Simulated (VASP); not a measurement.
# Ba2Hg (I4/mmm) in VASP: single point with r2SCAN

Aim: the single point of Ba2Hg with r2SCAN.

Program: VASP 6.6.1. These are calculated values, not measurements. Logs are shortened: lines on timing, memory, paths and dates and some standing lists are left out, and cuts for length are marked.

## 1. The cell of the first run

It takes space group I4/mmm (No. 139, tetragonal). The conventional cell has a = 4.253 Å, b = 4.253 Å, c = 15.488 Å, α = 90.00°, β = 90.00°, γ = 90.00°. Within 4.9 Å of Ba (site symmetry 4mm) lie 4 Hg at 3.59 Å and 9 Ba at 3.91 to 4.87 Å. Hg (site symmetry 4/mmm) has 8 Ba at 3.59 Å and 4 Hg at 4.25 Å within 4.7 Å.

## 2. Single point, r2SCAN

Contents of POSCAR:

```
Ba2Hg
1.0
   -2.1264022800      2.1264022800      7.7440485200
    2.1264022800     -2.1264022800      7.7440485200
    2.1264022800      2.1264022800     -7.7440485200
Ba Hg
2 1
Direct
    0.3738666301      0.3738666301      0.0000000000
    0.6261333699      0.6261333699      0.0000000000
    0.0000000000      0.0000000000      0.0000000000
```

Contents of INCAR.step1:

```
SYSTEM = Ba2Hg
ALGO = Normal ; EDIFF = 1E-4
ENCUT = 520 ; GGA = PE
ISMEAR = -1 ; LASPH = .TRUE.
LCHARG = .FALSE. ; LREAL = .FALSE.
LWAVE = .TRUE. ; NBANDS = 23
NELM = 80 ; PREC = Accurate
SIGMA = 0.1
```

Contents of INCAR.step2:

```
SYSTEM = Ba2Hg
ALGO = Normal ; EDIFF = 1E-6
ENCUT = 520 ; ISIF = 2
ISMEAR = -1 ; ISTART = 1
LASPH = .TRUE. ; LCHARG = .TRUE.
LELF = .TRUE. ; LMIXTAU = .TRUE.
LREAL = .FALSE. ; LVHAR = .TRUE.
LWAVE = .FALSE. ; METAGGA = R2SCAN
NBANDS = 23 ; NELM = 80
PREC = Accurate ; SIGMA = 0.1
```

Contents of KPOINTS:

```
k-points
0
G
  11 11 11
  0 0 0
```

Potentials or basis: VASP PAW PBE potentials, release 64 (Ba_sv, Hg).

On the command line:

```sh
$ cat potpaw_PBE.64/Ba_sv/POTCAR potpaw_PBE.64/Hg/POTCAR > POTCAR
$ cp INCAR.step1 INCAR
$ mpirun -np 1 vasp_std > vasp.out
$ cp INCAR.step2 INCAR
$ mpirun -np 1 vasp_std > vasp.out
```

OUTCAR:

```text
SYSTEM = Ba2Hg
   EDIFF = 1E-6
   ENCUT = 520
   ISIF = 2
   ISMEAR = -1
   ISTART = 1
   LASPH = .TRUE.
   LREAL = .FALSE.
   METAGGA = R2SCAN
   NELM = 80
   PREC = Accurate

 ion  position               nearest neighbor table
   1  0.374  0.374  0.000-   3 3.59   3 3.59   3 3.59   3 3.59   2 3.91
   2  0.626  0.626  0.000-   3 3.59   3 3.59   3 3.59   3 3.59   1 3.91
   3  0.000  0.000  0.000-   2 3.59   2 3.59   2 3.59   1 3.59   2 3.59   1 3.59   1 3.59   1 3.59

  LATTYP: Found a body centered tetragonal cell.
 ALAT       =     4.2528045600
 C/A-ratio  =     3.6418548799

  Lattice vectors:

 A1 = (  -2.1264022800,   2.1264022800,   7.7440485200)
 A2 = (   2.1264022800,  -2.1264022800,   7.7440485200)
 A3 = (   2.1264022800,   2.1264022800,  -7.7440485200)

Analysis of symmetry for initial positions (statically):
=====================================================================
 Subroutine PRICEL returns:
 Original cell was already a primitive cell.

 Routine SETGRP: Setting up the symmetry group for a
 body centered tetragonal supercell.

 Subroutine GETGRP returns: Found 16 space group operations
 (whereof 16 operations were pure point group operations)
 out of a pool of 16 trial point group operations.

The static configuration has the point symmetry D_4h.

Analysis of symmetry for dynamics (positions and initial velocities):
=====================================================================
 Subroutine PRICEL returns:
 Original cell was already a primitive cell.

 Routine SETGRP: Setting up the symmetry group for a
 body centered tetragonal supercell.

 Subroutine GETGRP returns: Found 16 space group operations
 (whereof 16 operations were pure point group operations)
 out of a pool of 16 trial point group operations.

The dynamic configuration has the point symmetry D_4h.

 Subroutine INISYM returns: Found 16 space group operations
 (whereof 16 operations are pure point group operations),
 and found     1 'primitive' translations

----------------------------------------------------------------------------------------

                                     Primitive cell

  volume of cell :     140.0615

  direct lattice vectors                    reciprocal lattice vectors
    -2.126402280  2.126402280  7.744048520     0.000000000  0.235138950  0.064565711
     2.126402280 -2.126402280  7.744048520     0.235138950  0.000000000  0.064565711
     2.126402280  2.126402280 -7.744048520     0.235138950  0.235138950  0.000000000

  length of vectors
     8.307434068  8.307434068  8.307434068     0.243842279  0.243842279  0.332536693

  position of ions in fractional coordinates (direct lattice)
     0.373866630  0.373866630  0.000000000
     0.626133370  0.626133370  0.000000000
     0.000000000  0.000000000  0.000000000

  ion indices of the primitive-cell ions
   primitive index   ion index
                 1           1
                 2           2
                 3           3

----------------------------------------------------------------------------------------

 KPOINTS: k-points

Automatic generation of k-mesh.
 Grid dimensions read from file:
 generate k-points for:   11   11   11

 Generating k-lattice:

  Cartesian coordinates                     Fractional coordinates (reciprocal lattice)
     0.000000000  0.021376268  0.005869610     0.090909091  0.000000000  0.000000000
     0.021376268  0.000000000  0.005869610     0.000000000  0.090909091  0.000000000
     0.021376268  0.021376268  0.000000000     0.000000000  0.000000000  0.090909091

  Length of vectors
     0.022167480  0.022167480  0.030230608

  Shift w.r.t. Gamma in fractional coordinates (k-lattice)
     0.000000000  0.000000000  0.000000000

 Subroutine IBZKPT returns following result:
 ===========================================

 Found    126 irreducible k-points:

 Following reciprocal coordinates:
            Coordinates               Weight
  0.000000  0.000000  0.000000      1.000000
  0.090909 -0.000000  0.000000      8.000000
  0.181818  0.000000  0.000000      8.000000
  0.272727  0.000000  0.000000      8.000000
  0.363636  0.000000  0.000000      8.000000
  0.454545 -0.000000  0.000000      8.000000
[... 16 lines left out ...]
 -0.272727  0.181818 -0.000000     16.000000
 -0.181818  0.181818  0.000000      4.000000
 [... further k-points ...]
   k-points           NKPTS =    126   k-points in BZ     NKDIM =    126   number of bands    NBANDS=     23
   number of dos      NEDOS =    301   number of ions     NIONS =      3
   total plane-waves  NPLWV = 262144
   dimension x,y,z NGX =    64 NGY =   64 NGZ =   64
   dimension x,y,z NGXF=   128 NGYF=  128 NGZF=  128
   ions per type =               2   1
   NGX,Y,Z   is equivalent  to a cutoff of  12.81, 12.81, 12.81 a.u.
   NGXF,Y,Z  is equivalent  to a cutoff of  25.61, 25.61, 25.61 a.u.
 SYSTEM =  Ba2Hg
   PREC   = accura    normal or accurate (medium, high low for compatibility)
   ISTART =      1    job   : 0-new  1-cont  2-samecut
   ICHARG =      0    charge: 1-file 2-atom 10-const
   ISPIN  =      1    spin polarized calculation?
   LNONCOLLINEAR =      F non collinear calculations
   LSORBIT =      F    spin-orbit coupling
   LASPH  =      T    aspherical Exc in radial PAW
   ENCUT  =  520.0 eV  38.22 Ry    6.18 a.u.  15.45 15.45 15.45*2*pi/ulx,y,z
   NELM   =     80;   NELMIN=  2; NELMDL=  0     # of ELM steps
   EDIFF  = 0.1E-05   stopping-criterion for ELM
   LREAL  =      F    real-space projection
   EDIFFG = 0.1E-04   stopping-criterion for IOM
   NSW    =      0    number of steps for IOM
   IBRION =     -1    ionic relax: 0-MD 1-quasi-New 2-CG
   NFREE  =      0    steps in history (QN), initial steepest desc. (CG)
   ISIF   =      2    stress and relaxation
   ISYM   =      2    0-nonsym 1-usesym 2-fastsym
   POTIM  = 0.5000    time-step for ionic-motion
   TEBEG  =    0.0;   TEEND  =   0.0 temperature during run
   PSTRESS=    0.0 pullay stress
   NELECT =      32.0000    total number of electrons
   NUPDOWN=      -1.0000    fix difference up-down
   EMIN   =  10.00;   EMAX   =-10.00  energy-range for DOS
   EFERMI =   0.00;   METHOD = LEGACY
   ISMEAR =    -1;   SIGMA  =   0.10  broadening in eV -4-tet -1-fermi 0-gaus
   EFERMI_NEDOS =   21; number of points for ismear=-14 and -15
   IALGO  =     38    algorithm
   IMIX   =      4    mixing-type and parameters
     AMIX     =   0.40;   BMIX     =  1.00
     AMIX_MAG =   1.60;   BMIX_MAG =  1.00
  volume/ion in A,a.u.               =      46.69       315.06
  Fermi-wavevector in a.u.,A,eV,Ry     =   1.000810  1.891258 13.627890  1.001622
  Thomas-Fermi vector in A             =   2.133191
   LORBIT       =      0    0 simple, 1 ext, 2 COOP (PROOUT), +10 PAW based schemes
   METAGGA = R2SCAN    functional components
   LHFCALC =     F    Hartree Fock is set to
   AEXX    =    0.0000 exact exchange contribution
   IVDW    =     0    specifies the selected vdW correction
   LEPSILON=     F    determine dielectric tensor
   LRPA    =     F    only Hartree local field effects (RPA)
 non-spin polarized calculation
  energy-cutoff  :      520.00
  volume of cell :      140.06
 maximum number of plane-waves:      3809
 NGX is ok and might be reduce to    64
   NGX = 31   NGY = 31   NGZ = 31

 number of electron      32.0000001 magnetization

 Free energy of the ion-electron system (eV)
  ---------------------------------------------------
  ext. energy  EPLUGINS =         0.00000000
  ---------------------------------------------------
  free energy    TOTEN  =      -103.54466015 eV

  energy without entropy =     -103.45347785  energy(sigma->0) =     -103.49906900

 E-fermi :   2.1387     XC(G=0):  -8.6213

 val. band max:        2.1257514889   @ k =   0.3636   0.0000   0.0000
 cond. band min:       2.1462168451   @ k =  -0.1818  -0.3636   0.1818
 fundamental gap:      0.0204653562
 Fermi energy:         2.1386815503

 k-point     1 :       0.0000    0.0000    0.0000
  band No.  band energies     occupation
      1     -27.6918      2.00000
      2     -27.6464      2.00000
      3     -12.8027      2.00000
      4     -12.2795      2.00000
      5     -12.2795      2.00000
      6     -12.2675      2.00000
[... 15 lines left out ...]
     22       5.6939      0.00000
     23       5.6939      0.00000

 k-point     2 :       0.0909   -0.0000    0.0000
  band No.  band energies     occupation
      1     -27.6893      2.00000
      2     -27.6447      2.00000
      3     -12.7920      2.00000
      4     -12.3182      2.00000
      5     -12.2984      2.00000
      6     -12.2789      2.00000
[... 15 lines left out ...]
     22       5.3663      0.00000
     23       5.6992      0.00000

 k-point     3 :       0.1818    0.0000    0.0000
  band No.  band energies     occupation
      1     -27.6826      2.00000
      2     -27.6403      2.00000
      3     -12.7629      2.00000
      4     -12.4186      2.00000
      5     -12.3775      2.00000
      6     -12.2759      2.00000
[... 15 lines left out ...]
     22       5.0592      0.00000
     23       5.6202      0.00000

 k-point     4 :       0.2727    0.0000    0.0000
  band No.  band energies     occupation
      1     -27.6738      2.00000
      2     -27.6345      2.00000
      3     -12.7246      2.00000
      4     -12.5445      2.00000
      5     -12.4769      2.00000
      6     -12.2711      2.00000
[... 15 lines left out ...]
     22       5.4114      0.00000
     23       5.5140      0.00000

 k-point     5 :       0.3636    0.0000    0.0000
  band No.  band energies     occupation
      1     -27.6656      2.00000
      2     -27.6293      2.00000
      3     -12.6931      2.00000
      4     -12.6557      2.00000
      5     -12.5603      2.00000
      6     -12.2663      2.00000
[... 434 lines left out ...]
 k-point    22 :      -0.3636    0.1818   -0.0000
  band No.  band energies     occupation
      1     -27.6586      2.00000
      2     -27.6215      2.00000
      3     -12.6828      2.00000
      4     -12.6265      2.00000
      5     -12.5580      2.00000
      6     -12.3787      2.00000
[... 15 lines left out ...]
     22       5.1864      0.00000
     23       5.6204      0.00000

 k-point    23 :      -0.2727    0.1818   -0.0000
  band No.  band energies     occupation
      1     -27.6666      2.00000
      2     -27.6268      2.00000
      3     -12.7103      2.00000
      4     -12.5252      2.00000
      5     -12.4696      2.00000
      6     -12.3859      2.00000
[... 15 lines left out ...]
     22       4.9400      0.00000
     23       5.1055      0.00000

 k-point    24 :      -0.1818    0.1818    0.0000
  band No.  band energies     occupation
      1     -27.6748      2.00000
      2     -27.6330      2.00000
      3     -12.7403      2.00000
      4     -12.4233      2.00000
      5     -12.3806      2.00000
      6     -12.3706      2.00000
[... 15 lines left out ...]
     22       4.7816      0.00000
     23       5.1411      0.00000

 [... further k-points ...]

------------------------ aborting loop because EDIFF is reached ----------------------------------------

  FORCE on cell =-STRESS in cart. coord.  units (eV):
  Direction    XX          YY          ZZ          XY          YZ          ZX
  --------------------------------------------------------------------------------------
  -------------------------------------------------------------------------------------
  Total       -0.1498196     -0.1498196     -0.0703112      0.0000000     -0.0000000      0.0000000
  in kB       -1.7138011     -1.7138011     -0.8042965      0.0000000     -0.0000000      0.0000000
  external PRESSURE =      -1.4106329 kB  Pullay stress =       0.0000000 kB

 VOLUME and BASIS-vectors are now :
 -----------------------------------------------------------------------------
  energy-cutoff  :      520.00
  volume of cell :      140.06
      direct lattice vectors                 reciprocal lattice vectors
    -2.126402280  2.126402280  7.744048520     0.000000000  0.235138950  0.064565711
     2.126402280 -2.126402280  7.744048520     0.235138950  0.000000000  0.064565711
     2.126402280  2.126402280 -7.744048520     0.235138950  0.235138950  0.000000000

 POSITION                                       TOTAL-FORCE (eV/Angst)
 -----------------------------------------------------------------------------------
      0.00000      0.00000      5.79048        -0.000000     -0.000000     -0.043786
      0.00000      0.00000      9.69761        -0.000000     -0.000000      0.043786
      0.00000      0.00000      0.00000         0.000000      0.000000      0.000000
 -----------------------------------------------------------------------------------
    total drift:                                0.000000      0.000000      0.000000

  FREE ENERGIE OF THE ION-ELECTRON SYSTEM (eV)
  ---------------------------------------------------
  free  energy   TOTEN  =      -103.5446601546 eV

  energy  without entropy=     -103.4534778490  energy(sigma->0) =     -103.49906900
```

Wall time 78 min (1 thread of Intel Xeon 8259CL, shared host); peak memory 0.92 GiB.

Results:

* Free energy: -103.5447 eV
* Pressure: -0.1 GPa
* Largest force: 0.044 eV/Å
* Band gap on the k mesh: zero (bands 16 and 17 overlap by 1.43 eV)

Forces on the atoms (eV/Å):
```
Ba   0.000  0.000 -0.044
Ba   0.000  0.000  0.044
Hg   0.000  0.000  0.000
```

Stress tensor (GPa, compression positive):
```
-0.17  0.00  0.00
 0.00 -0.17  0.00
 0.00  0.00 -0.08
```

Caveat: the PAW data sets were made with another functional, which shifts forces and pressure a little; spin-orbit coupling is left out, which moves the levels of the heavy elements.

The gap in the log of VASP goes by the Fermi energy; the results here count the filled bands.